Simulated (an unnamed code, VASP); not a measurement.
# Cross-check of CuI between VASP and the unnamed code, part 3 of 4

Aim: how closely do two programs agree when they are given the same cell, functional and k mesh? The cell is taken from a series of runs on this material, whose earlier steps may have relaxed, scaled, displaced or heated it; both programs get it as it stands.

VASP 6.6.1 and the unnamed code.

So far: Starting point; VASP: zone-centre phonons, LDA.

### 3. The unnamed code: zone-centre phonons, LDA

Level of this step: the unnamed code beside VASP: Kohn-Sham DFT, plane waves, LDA (unnamed code).

The unnamed code runs on its default PAW (the set named soft_2) files.

The same cell, functional (in two slightly different forms) and mesh now go to the unnamed code, which takes its cutoff from its data sets.

input.yaml

```yaml
crystal:
  lattice:
    - [4.0071397345, 0.0, 0.0]
    - [-2.0035698672, 3.4702848066, 0.0]
    - [0.0, 0.0, 7.0147263177]
  atoms:
    - { symbol: Cu, position: [0.6666666667, 0.3333333333, 0.594184771] }
    - { symbol: Cu, position: [0.3333333333, 0.6666666667, 0.405815229] }
    - { symbol: I, position: [0.3333333333, 0.6666666667, 0.7674405086] }
    - { symbol: I, position: [0.6666666667, 0.3333333333, 0.2325594914] }
kpoints:
  mp_grid: { grid: [9, 9, 4] }
hamiltonian:
  xc: lda
scf:
  occupations: { method: fixed }
output:
  eigenvalues: true
phonons:
  method: dfpt
  dielectric: true
  rigid_motions: translations
```

On the command line:

```sh
$ dft run input.yaml --threads 2 --pin off --max-ram 5120MiB --backend cpu --events-out ev --progress --plain --runs-dir out
```

Numbers of over 12 decimals in the logs are rounded to 6 here.

What it wrote:

```text
Engine: dft, x86_64-unknown-linux-gnu
Pseudopotentials: kind: paw
Pseudopotential: Cu, paw, valence charge 19, recommended cutoff 420 eV (normal), Cu.paw
Pseudopotential: I, paw, valence charge 17, recommended cutoff 420 eV (normal), I.paw
Functional definition: SPW92
  exchange = slater_x
  correlation = pw_c
Crystal: 4 atoms, lattice volume = 97.546 Å³
Basis set: ecut = 420 eV, 1943 PW (Γ), exchange–correlation on 54×54×96 points (8 copies of the dense FFT grid, shifted against one another)
Bands: 44, of which v1, the nominal top of the filled ones, is band 36 counted from 1 (35 counted from 0)
Symmetry: 12 space group operations
k-points: 95 of 324 (irreducible under 2 space group operations, time reversal used)
Non-local potential: Cu, projectors of the file, l = 0: 3, l = 1: 2, l = 2: 3, l = 3: 1
Non-local potential: I, projectors of the file, l = 0: 2, l = 1: 2, l = 2: 2, l = 3: 2
PAW form: soft (Blöchl's): semilocal exchange-correlation on the pseudo side does not see the compensation charge
PAW frozen core: Cu, regenerated for the run's functional, and the local potential with it (the file was generated under x = pbe(κ = 0.804, μ = 0.219515), c = pbe(β = 0.066725))
PAW frozen core: I, regenerated for the run's functional, and the local potential with it (the file was generated under x = pbe(κ = 0.804, μ = 0.219515), c = pbe(β = 0.066725))
PAW one-centre angular grid: Cu, 590 points (default); XC on 64 Gauss nodes
PAW one-centre angular grid: I, 590 points (default); XC on 64 Gauss nodes
Initial density: superposition of atomic densities (neutral atoms: chi_scale 0, normalization atom), corrected by the library's trained network
Initial wavefunctions: pseudopotential atomic-orbital guess
Functional: x = slater, c = lda
SCF iter   1: F=—  HF=-27823.639222 eV  |F-HF|=—  |Δ(HF+E_count)|=         —  Δρ=1.25e-2  dr2=7.00e-2  ethr=1.77e-3  ⟨swp⟩=5.1  Hψ=14356  notcnv=0  defer=535
preconditioner: auto → Resta (q_TF=auto, 2.594 Å⁻¹)  ε∞=6.6  [insulator: Δε(μ)=1.496 eV  Ē_g=9.506 eV  n_scr=34 (ndim 8)  ℏωp=22.6 eV  f_vac=0.132  ε∞_Penn≈6.6]
SCF iter   2: F=—  HF=-27823.635681 eV  |F-HF|=—  |Δ(HF+E_count)|=   3.54e-3  Δρ=7.92e-3  dr2=4.41e-2  ethr=9.72e-5  ⟨swp⟩=2.2  Hψ=8583  notcnv=0  defer=555
SCF iter   3: F=—  HF=-27823.622209 eV  |F-HF|=—  |Δ(HF+E_count)|=   1.35e-2  Δρ=2.59e-3  dr2=3.16e-3  ethr=6.13e-5  ⟨swp⟩=2.0  Hψ=5418  notcnv=0  defer=568
SCF iter   4: F=—  HF=-27823.621751 eV  |F-HF|=—  |Δ(HF+E_count)|=   4.58e-4  Δρ=3.05e-4  dr2=7.74e-5  ethr=4.38e-6  ⟨swp⟩=2.6  Hψ=5546  notcnv=0  defer=568
SCF iter   5: F=—  HF=-27823.621751 eV  |F-HF|=—  |Δ(HF+E_count)|=   2.19e-7  Δρ=1.30e-4  dr2=1.47e-5  ethr=1.08e-7  ⟨swp⟩=2.0  Hψ=6587  notcnv=0  defer=563
SCF iter   6: F=—  HF=-27823.621760 eV  |F-HF|=—  |Δ(HF+E_count)|=   9.10e-6  Δρ=6.80e-5  dr2=3.44e-6  ethr=2.04e-8  ⟨swp⟩=2.4  Hψ=6153  notcnv=0  defer=524
SCF iter   7: F=—  HF=-27823.621756 eV  |F-HF|=—  |Δ(HF+E_count)|=   3.88e-6  Δρ=1.47e-5  dr2=2.68e-7  ethr=4.78e-9  ⟨swp⟩=2.0  Hψ=6631  notcnv=0  defer=501
SCF iter   8: F=—  HF=-27823.621756 eV  |F-HF|=—  |Δ(HF+E_count)|=   3.25e-8  Δρ=1.04e-5  dr2=9.45e-8  ethr=3.72e-10  ⟨swp⟩=2.1  Hψ=5739  notcnv=0  defer=500
SCF iter   9: F=—  HF=-27823.621756 eV  |F-HF|=—  |Δ(HF+E_count)|=   9.16e-9  Δρ=3.10e-6  dr2=5.72e-9  ethr=1.31e-10  ⟨swp⟩=2.3  Hψ=5817  notcnv=0  defer=499
SCF iter  10: F=—  HF=-27823.621756 eV  |F-HF|=—  |Δ(HF+E_count)|=  9.09e-11  Δρ=1.09e-6  dr2=8.22e-10  ethr=7.95e-12  ⟨swp⟩=2.1  Hψ=5189  notcnv=0  defer=499
SCF iter  11: F=—  HF=-27823.621756 eV  |F-HF|=—  |Δ(HF+E_count)|=  7.28e-11  Δρ=3.83e-7  dr2=1.33e-10  ethr=1.14e-12  ⟨swp⟩=2.0  Hψ=6587  notcnv=0  defer=499
SCF iter  12: F=-27823.621756 eV  HF=-27823.621756 eV  |F-HF|=1.46e-11  |Δ(HF+E_count)|=  7.28e-12  Δρ=6.29e-8  dr2=6.42e-12  ethr=1.00e-12  ⟨swp⟩=15.3  Hψ=28338  notcnv=0
SCF 1 converged in 12 iterations: F = -27823.621756 eV  dr2 = 6.42e-12
  greatest PAW one-centre occupation: 1.000 electrons in one spin orbital (limit 2), on the Cu atom at site 1 (counted from 0), in its partial waves of l = 0
NSCF: frozen V_eff on 4 k-points
DFPT response loops at Γ: preconditioner auto → Resta (q_TF=auto, 2.594 Å⁻¹)  ε∞=6.2 (no band partly filled); β = 1.00, the filter's whole step (`scf.mixing.beta` (0.50) is not read by the response loops at its default; to damp them type it under 1.00, their step now; it binds the ground state too); Broyden in place of MSR1
── the response to a field inside a basis, on 12×12×6 k-points: an SCF that follows is theirs, and a resumed run solves both again ──
Bands: 37, of which v1, the nominal top of the filled ones, is band 36 counted from 1 (35 counted from 0)
k-points: 234 of 864 (irreducible under 4 space group operations)
Initial density: handed on by an earlier stage of this run
Initial wavefunctions: pseudopotential atomic-orbital guess (no wavefunctions were taken with the density)
Eigensolver: Dense (234 Hₖ)
SCF iter   1: F=—  HF=-27823.604086 eV  |F-HF|=—  |Δ(HF+E_count)|=         —  Δρ=1.09e-4  dr2=2.39e-6  ethr=1.00e-1
preconditioner: auto → Resta (q_TF=auto, 2.594 Å⁻¹)  ε∞=11.9  [insulator: Δε(μ)=1.789 eV  Ē_g=6.830 eV  n_scr=34 (ndim 8)  ℏωp=22.6 eV  f_vac=0.124  ε∞_Penn≈11.9]
SCF iter   2: F=—  HF=-27823.604087 eV  |F-HF|=—  |Δ(HF+E_count)|=   1.26e-6  Δρ=7.18e-5  dr2=2.45e-6  ethr=3.32e-9
SCF iter   3: F=—  HF=-27823.604088 eV  |F-HF|=—  |Δ(HF+E_count)|=   4.67e-7  Δρ=4.53e-5  dr2=7.00e-7  ethr=3.32e-9
SCF iter   4: F=-27823.604087 eV  HF=-27823.604087 eV  |F-HF|=4.31e-9  |Δ(HF+E_count)|=   1.28e-7  Δρ=5.04e-6  dr2=2.64e-8  ethr=9.72e-10
SCF 1 converged in 4 iterations: F = -27823.604087 eV  dr2 = 2.64e-8
DFPT response loops at Γ: preconditioner auto → Resta (q_TF=auto, 2.594 Å⁻¹)  ε∞=5.8 (no band partly filled); β = 1.00, the filter's whole step (`scf.mixing.beta` (0.50) is not read by the response loops at its default; to damp them type it under 1.00, their step now; it binds the ground state too); Broyden in place of MSR1
WARN: field response: ε∞ stands inside a basis, on 12×12×6 points; the force constants stand on the 9×9×4 k-mesh, whose period is 11.18 times the interband length at k = (0.0000, 0.0000, 0.0000), direct gap 1.563 eV, under 14: take them and everything formed from them as unconverged, and compare with a denser kpoints.mp_grid
SCF converged after 12 iterations
Free energy (F): -27823.621756 eV
Harris-Foulkes:  -27823.621756 eV  (|F-HF|=1.46e-11)
Internal energy: -27823.621756 eV  (E = F + TS)
E sigma→0 (E₀):  -27823.621756 eV
Fermi energy:    9.473596 eV
--- Per-component energies (eV) ---
  E_band       = -1640.030645
  E_kinetic    = 985.244651
  E_local      = -16452.935274  (includes V_loc(G=0)·N_el)
  E_nonlocal   = 639.000196
  E_hartree    = 7727.005403
  E_xc         = -431.679286
  E_vxc        = -487.017374  (∫ρ·V_xc dr)
  E_paw        = -12525.480646  (= ΣΔE_a)
  E_vpaw       = -1778.334201  (= ΣTr[D̂ρ^β])
  E_aug_tail   = 0.000546  (compensation charges beyond the density's cutoff)
  E_ewald      = -7767.239096
  E_core_change = 2.461750  (= ΣΔE_core)
  E_smearing   = -0.000000  (= −TS)
  E_closure    = -0.000000  (closes the sum)
  Σ components = -27823.621756   (vs F -27823.621756, Δ=0.00e0)
--- Band table (eV; the first three rows and the last of 95) ---
  k-point 0: bands = [... 32 lower, 8.9781, 8.9955, 9.4736, 9.4736, 11.0365, 12.5094, 14.1893, 15.2127, ... 4 higher]
  k-point 1: bands = [... 32 lower, 9.0267, 9.0267, 9.4030, 9.4030, 11.8686, 12.5474, 13.9909, 15.0217, ... 4 higher]
  k-point 2: bands = [... 32 lower, 9.1069, 9.1069, 9.3007, 9.3007, 12.5201, 12.5981, 13.9844, 14.9023, ... 4 higher]
  k-point 94: bands = [... 32 lower, 7.7964, 8.1495, 8.3457, 8.6252, 12.6316, 12.7230, 13.9717, 15.3539, ... 4 higher]
--- Phonons (Γ-DFPT): 4 representative perturbations + reference, on 95 of 324 k-points (Σ response iterations 16) ---
  k mesh reduced under 2 symmetry operations, with k and −k counted as one. Each operation leaves every solved perturbation unchanged. A smaller set is not considered because the run solves the response to a homogeneous field
  ASR residual: 5.951e-5 → 0.000e0 eV/Å²; symmetrization residual: 2.365e-5 eV/Å²
  ASR residual per site (eV/Å²): 5.95e-5 5.95e-5 3.25e-5 3.25e-5
  Γ frequencies (cm⁻¹): 0.00 0.00 0.00 36.46 36.46 99.31 99.31 114.92 133.99 133.99 166.28 178.17
  ε∞ (high-frequency dielectric tensor):
        6.563299    -0.000000     0.000000
       -0.000000     6.563299    -0.000000
        0.000000    -0.000000     6.059275
  ε⁰ (static dielectric tensor: ions relaxed, cell fixed):
        8.819658    -0.000000     0.000000
       -0.000000     8.819658    -0.000000
        0.000000    -0.000000     6.422494
  ε⁰ − ε∞ (ionic part):
        2.256359    -0.000000    -0.000000
       -0.000000     2.256359    -0.000000
       -0.000000    -0.000000     0.363219
  softest optical mode at Γ: 36.46 cm⁻¹; the repairs (sum rule, projections) moved no ω² at Γ by more than (1.21 cm⁻¹)²
  Born effective charges Z* (e; rows j = field, columns β = displacement):
    site 0:
         0.96644   -0.00000    0.00000
        -0.00000    0.96644   -0.00000
         0.00000   -0.00000    0.69566
    site 1:
         0.96644   -0.00000    0.00000
        -0.00000    0.96644   -0.00000
         0.00000   -0.00000    0.69566
    site 2:
        -0.96644    0.00000   -0.00000
         0.00000   -0.96644    0.00000
        -0.00000    0.00000   -0.69566
    site 3:
        -0.96644    0.00000   -0.00000
         0.00000   -0.96644    0.00000
        -0.00000    0.00000   -0.69566
  Z* charge neutrality: 5.615e-4 e pre-enforcement
  solved inside a basis spanned on kpoints, on 12×12×6 k-points, its susceptibility summed on 14×14×6: ε∞ is read to err by 2.2e-2, Z* by 2.0e-2 e (field_mesh: kpoints solves on kpoints); Z* is corrected for what the basis lacks
  optical modes at Γ without the LO–TO term, one row a degenerate level:
      ω (cm⁻¹)  modes    IR ((D/Å)²/amu)
         36.46      2             0.0000
         99.31      2             2.0356
        114.92      1             0.0000
[...]
optical modes at Γ + LO–TO along q̂ = [1.0000, 0.0000, 0.0000]:
      ω (cm⁻¹)  modes    IR ((D/Å)²/amu)
[...]
optical modes at Γ + LO–TO along q̂ = [0.0000, 1.0000, 0.0000]:
      ω (cm⁻¹)  modes    IR ((D/Å)²/amu)
[...]
166.28      1             0.0000
        178.17      1             0.5274
  optical modes at Γ + LO–TO along q̂ = [0.0000, 0.0000, 1.0000]:
      ω (cm⁻¹)  modes    IR ((D/Å)²/amu)
         36.46      2             0.0000
         99.31      2             2.0356
        114.92      1             0.0000
        133.99      2             0.0000
        166.28      1             0.0000
        183.44      1             0.5274
```

Elapsed: 3.6 min, on 2 threads of Intel Xeon Platinum 8488C (Sapphire Rapids), shared host; peak memory 2.5 GiB.

In the SCF lines HF is the Harris–Foulkes energy and dr2 the Hartree energy of the density residual, in eV; the loop may stop once dr2 is under the threshold and the program's other checks hold. Hψ counts applications of the Hamiltonian.

### 4. Side by side

Known differences besides the potentials themselves: the two LDA forms differ slightly; fixed occupations in the unnamed code, narrow Gaussian smearing in VASP; VASP's response is taken on the typed mesh, the unnamed code refines its own for the field response alone; the data sets hold 72 valence electrons in the unnamed code (default PAW (the set named soft_2) files) and 36 in VASP; the cutoff is 420 eV in the unnamed code and 400 eV in VASP; VASP's log shows a relativistic correction to its local exchange, the unnamed code's none. Total energies have different zeros and are not compared.

Compared:

```csv
quantity,unnamed code,VASP,difference
ε∞ xx,6.56,6.55,+0.18 %
ε∞ yy,6.56,6.55,+0.18 %
ε∞ zz,6.06,6.09,-0.45 %
Born charge of Cu1 (mean of the diagonal) (e),0.88,0.88,0.00
Born charge of I3 (mean of the diagonal) (e),-0.88,-0.88,0.00
optical mode 1 to 2 (cm⁻¹),36.5,36.9,-0.5
optical mode 3 to 4 (cm⁻¹),99.3,100.0,-0.65 %
optical mode 5 (cm⁻¹),114.9,114.3,+0.53 %
optical mode 6 to 7 (cm⁻¹),134.0,134.6,-0.45 %
optical mode 8 (cm⁻¹),166.3,165.9,+0.20 %
optical mode 9 (cm⁻¹),178.2,178.5,-0.16 %
```

Modes are paired by rising frequency and degeneracy, not by their patterns, so a pair may still set unlike modes beside each other.

### 5. The unnamed code: single point, LDA

With cell and atoms fixed, the geometry can't cause a difference; cores, projectors, grids and the points listed under the comparison can. The cell compared in this pair holds 110.39 Å³, against 97.55 Å³ for the pair before.

The cell is taken from a series of runs on this material, whose earlier steps may have relaxed, scaled, displaced or heated it; both programs get it as it stands.

input.yaml

```yaml
crystal:
  lattice:
    - [4.128618, 0.0, 0.0]
    - [-2.064309, 3.575488, 0.0]
    - [0.0, 0.0, 7.478106]
  atoms:
    - { symbol: Cu, position: [0.666667, 0.333333, 0.589952] }
    - { symbol: Cu, position: [0.333333, 0.666667, 0.410048] }
    - { symbol: I, position: [0.333333, 0.666667, 0.754748] }
    - { symbol: I, position: [0.666667, 0.333333, 0.245252] }
kpoints:
  mp_grid: { grid: [6, 6, 4] }
hamiltonian:
  xc: lda
scf:
  occupations: { method: gaussian, width: 0.1 }
output:
  forces: true
  stress: true
  eigenvalues: true
```

What it wrote:

```text
[...]
k-point 0: bands = [... 32 lower, 7.2223, 7.2223, 7.5988, 7.5988, 9.0699, 10.4494, 12.3027, 13.2899, ... 3 higher]
  k-point 1: bands = [... 32 lower, 7.2473, 7.2473, 7.5624, 7.5624, 9.7225, 10.4678, 12.2114, 13.1921, ... 3 higher]
  k-point 2: bands = [... 32 lower, 7.2799, 7.2799, 7.5183, 7.5183, 10.3841, 10.3987, 12.2796, 13.1187, ... 3 higher]
  k-point 23: bands = [... 32 lower, 6.1111, 6.5381, 6.5381, 6.8992, 10.7629, 10.7629, 11.5204, 13.3887, ... 3 higher]
[key lines of the parts left out:]
SCF converged after 8 iterations
Free energy (F): -27823.498305 eV
Fermi energy:    8.336748 eV
P = ⅓ Tr σ = -3.6091 GPa (-36.091 kbar)
```

Run time: 3.8 s. Hardware: 2 threads of Intel Xeon Platinum 8488C (Sapphire Rapids), shared host; peak memory 0.48 GiB.

The run ends at a pressure of -3.61 GPa, with forces up to 0.48 eV/Å.

### 6. VASP: single point, LDA

The same cell, functional (in two slightly different forms), mesh and smearing now go to VASP, with its own data sets and cutoff.

INCAR

```
SYSTEM = CuI
PREC = Accurate
ENCUT = 400
EDIFF = 1E-06
NELM = 100
ISMEAR = 0
SIGMA = 0.1
LREAL = .FALSE.
ALGO = Normal
GGA = CA
NBANDS = 24
LORBIT = 11
LWAVE = .FALSE.
LCHARG = .FALSE.
KPAR = 2
ISIF = 2
```

POSCAR

```
CuI
1.0
    4.1286180000      0.0000000000      0.0000000000
   -2.0643090000      3.5754880000      0.0000000000
    0.0000000000      0.0000000000      7.4781060000
Cu I
2 2
Direct
    0.6666670000      0.3333330000      0.5899520000
    0.3333330000      0.6666670000      0.4100480000
    0.3333330000      0.6666670000      0.7547480000
    0.6666670000      0.3333330000      0.2452520000
```

KPOINTS

```
Automatic mesh
0
Gamma
6 6 4
0 0 0
```

Potentials, in the order of the species: Cu and I (LDA family, release 64).

On the command line:

```sh
$ mpirun -np 2 vasp_std
```

What it wrote:

```text
[... set-up lines as in an earlier step ...]
 entering main loop
       N       E                     dE             d eps       ncg     rms          rms(c)
DAV:   1     0.246742759136E+03    0.24674E+03   -0.12979E+04  1152   0.134E+03
DAV:   2     0.794880993828E+01   -0.23879E+03   -0.22967E+03  1152   0.300E+02
DAV:   3    -0.135121701941E+02   -0.21461E+02   -0.21106E+02  1592   0.112E+02
DAV:   4    -0.145814585075E+02   -0.10693E+01   -0.10678E+01  1496   0.234E+01
[...]
DAV:  14    -0.138916819139E+02   -0.80686E-06   -0.14526E-05  1520   0.104E-01    0.144E-02
DAV:  15    -0.138916802639E+02    0.16500E-05   -0.16777E-06   968   0.308E-02    0.145E-02
DAV:  16    -0.138916800211E+02    0.24275E-06   -0.22499E-06   944   0.145E-02
   1 F= -.13891680E+02 E0= -.13891680E+02  d E =-.261936E-12
```

Parts of OUTCAR (step 6):

```text
  Total       -2.4191675     -2.4191674     -2.6178503      0.0000000     -0.0000000      0.0000000
  in kB      -35.1111351    -35.1111337    -37.9947632      0.0000000     -0.0000000      0.0000000
  external PRESSURE =     -36.0723440 kB  Pullay stress =       0.0000000 kB

 POSITION                                       TOTAL-FORCE (eV/Angst)
 -----------------------------------------------------------------------------------
      2.06431      1.19183      4.41172        -0.000000      0.000000     -0.031254
     -0.00000      2.38366      3.06638         0.000000     -0.000000      0.031254
     -0.00000      2.38366      5.64409         0.000000     -0.000000     -0.462190
      2.06431      1.19183      1.83402        -0.000000      0.000000      0.462190
 -----------------------------------------------------------------------------------
    total drift:                                0.000000      0.000000      0.000000

  FREE ENERGIE OF THE ION-ELECTRON SYSTEM (eV)
  ---------------------------------------------------
  free  energy   TOTEN  =       -13.8916800211 eV

  energy  without entropy=      -13.8916800211  energy(sigma->0) =      -13.89168002

[... 3 further parts left out ...]
[key lines of the parts left out:]
E-fermi :   4.4287
```

The run ends at a pressure of -3.61 GPa, with forces up to 0.46 eV/Å.

### 7. Comparison

The two programs side by side:

```csv
quantity,unnamed code,VASP,difference
pressure (GPa),-3.61,-3.61,0.00
gap on the k mesh (eV),1.471,1.507,-0.036
```

Forces (eV/Å; atoms numbered as in POSCAR):

```csv
atom,"unnamed code x, y, z","VASP x, y, z"
Cu1,"0.000, 0.000, -0.046","0.000, 0.000, -0.031"
Cu2,"0.000, 0.000, 0.046","0.000, 0.000, 0.031"
I3,"0.000, 0.000, -0.478","0.000, 0.000, -0.462"
I4,"0.000, 0.000, 0.478","0.000, 0.000, 0.462"
```

The forces differ by 8.9 meV/Å r.m.s., which is 4.7 % of the r.m.s. force of 0.19 eV/Å (both taken over all components). A gap on the mesh is an upper bound, since the band edges may lie between its points.

(Continued in part 4 of 4.)

[Lines on the potential files, build, host, timing and source positions are cut from VASP's logs without a mark.]

[Logs are printed without paths, hosts, clocks, repeated set-up lines and the standing remarks that a program may print on its own settings, such as how far it seeks lower states.]

[Hosts, paths, dates, database ids (printed as entryN), source tags and the programs' standing remarks are cut or masked in the printed files.]
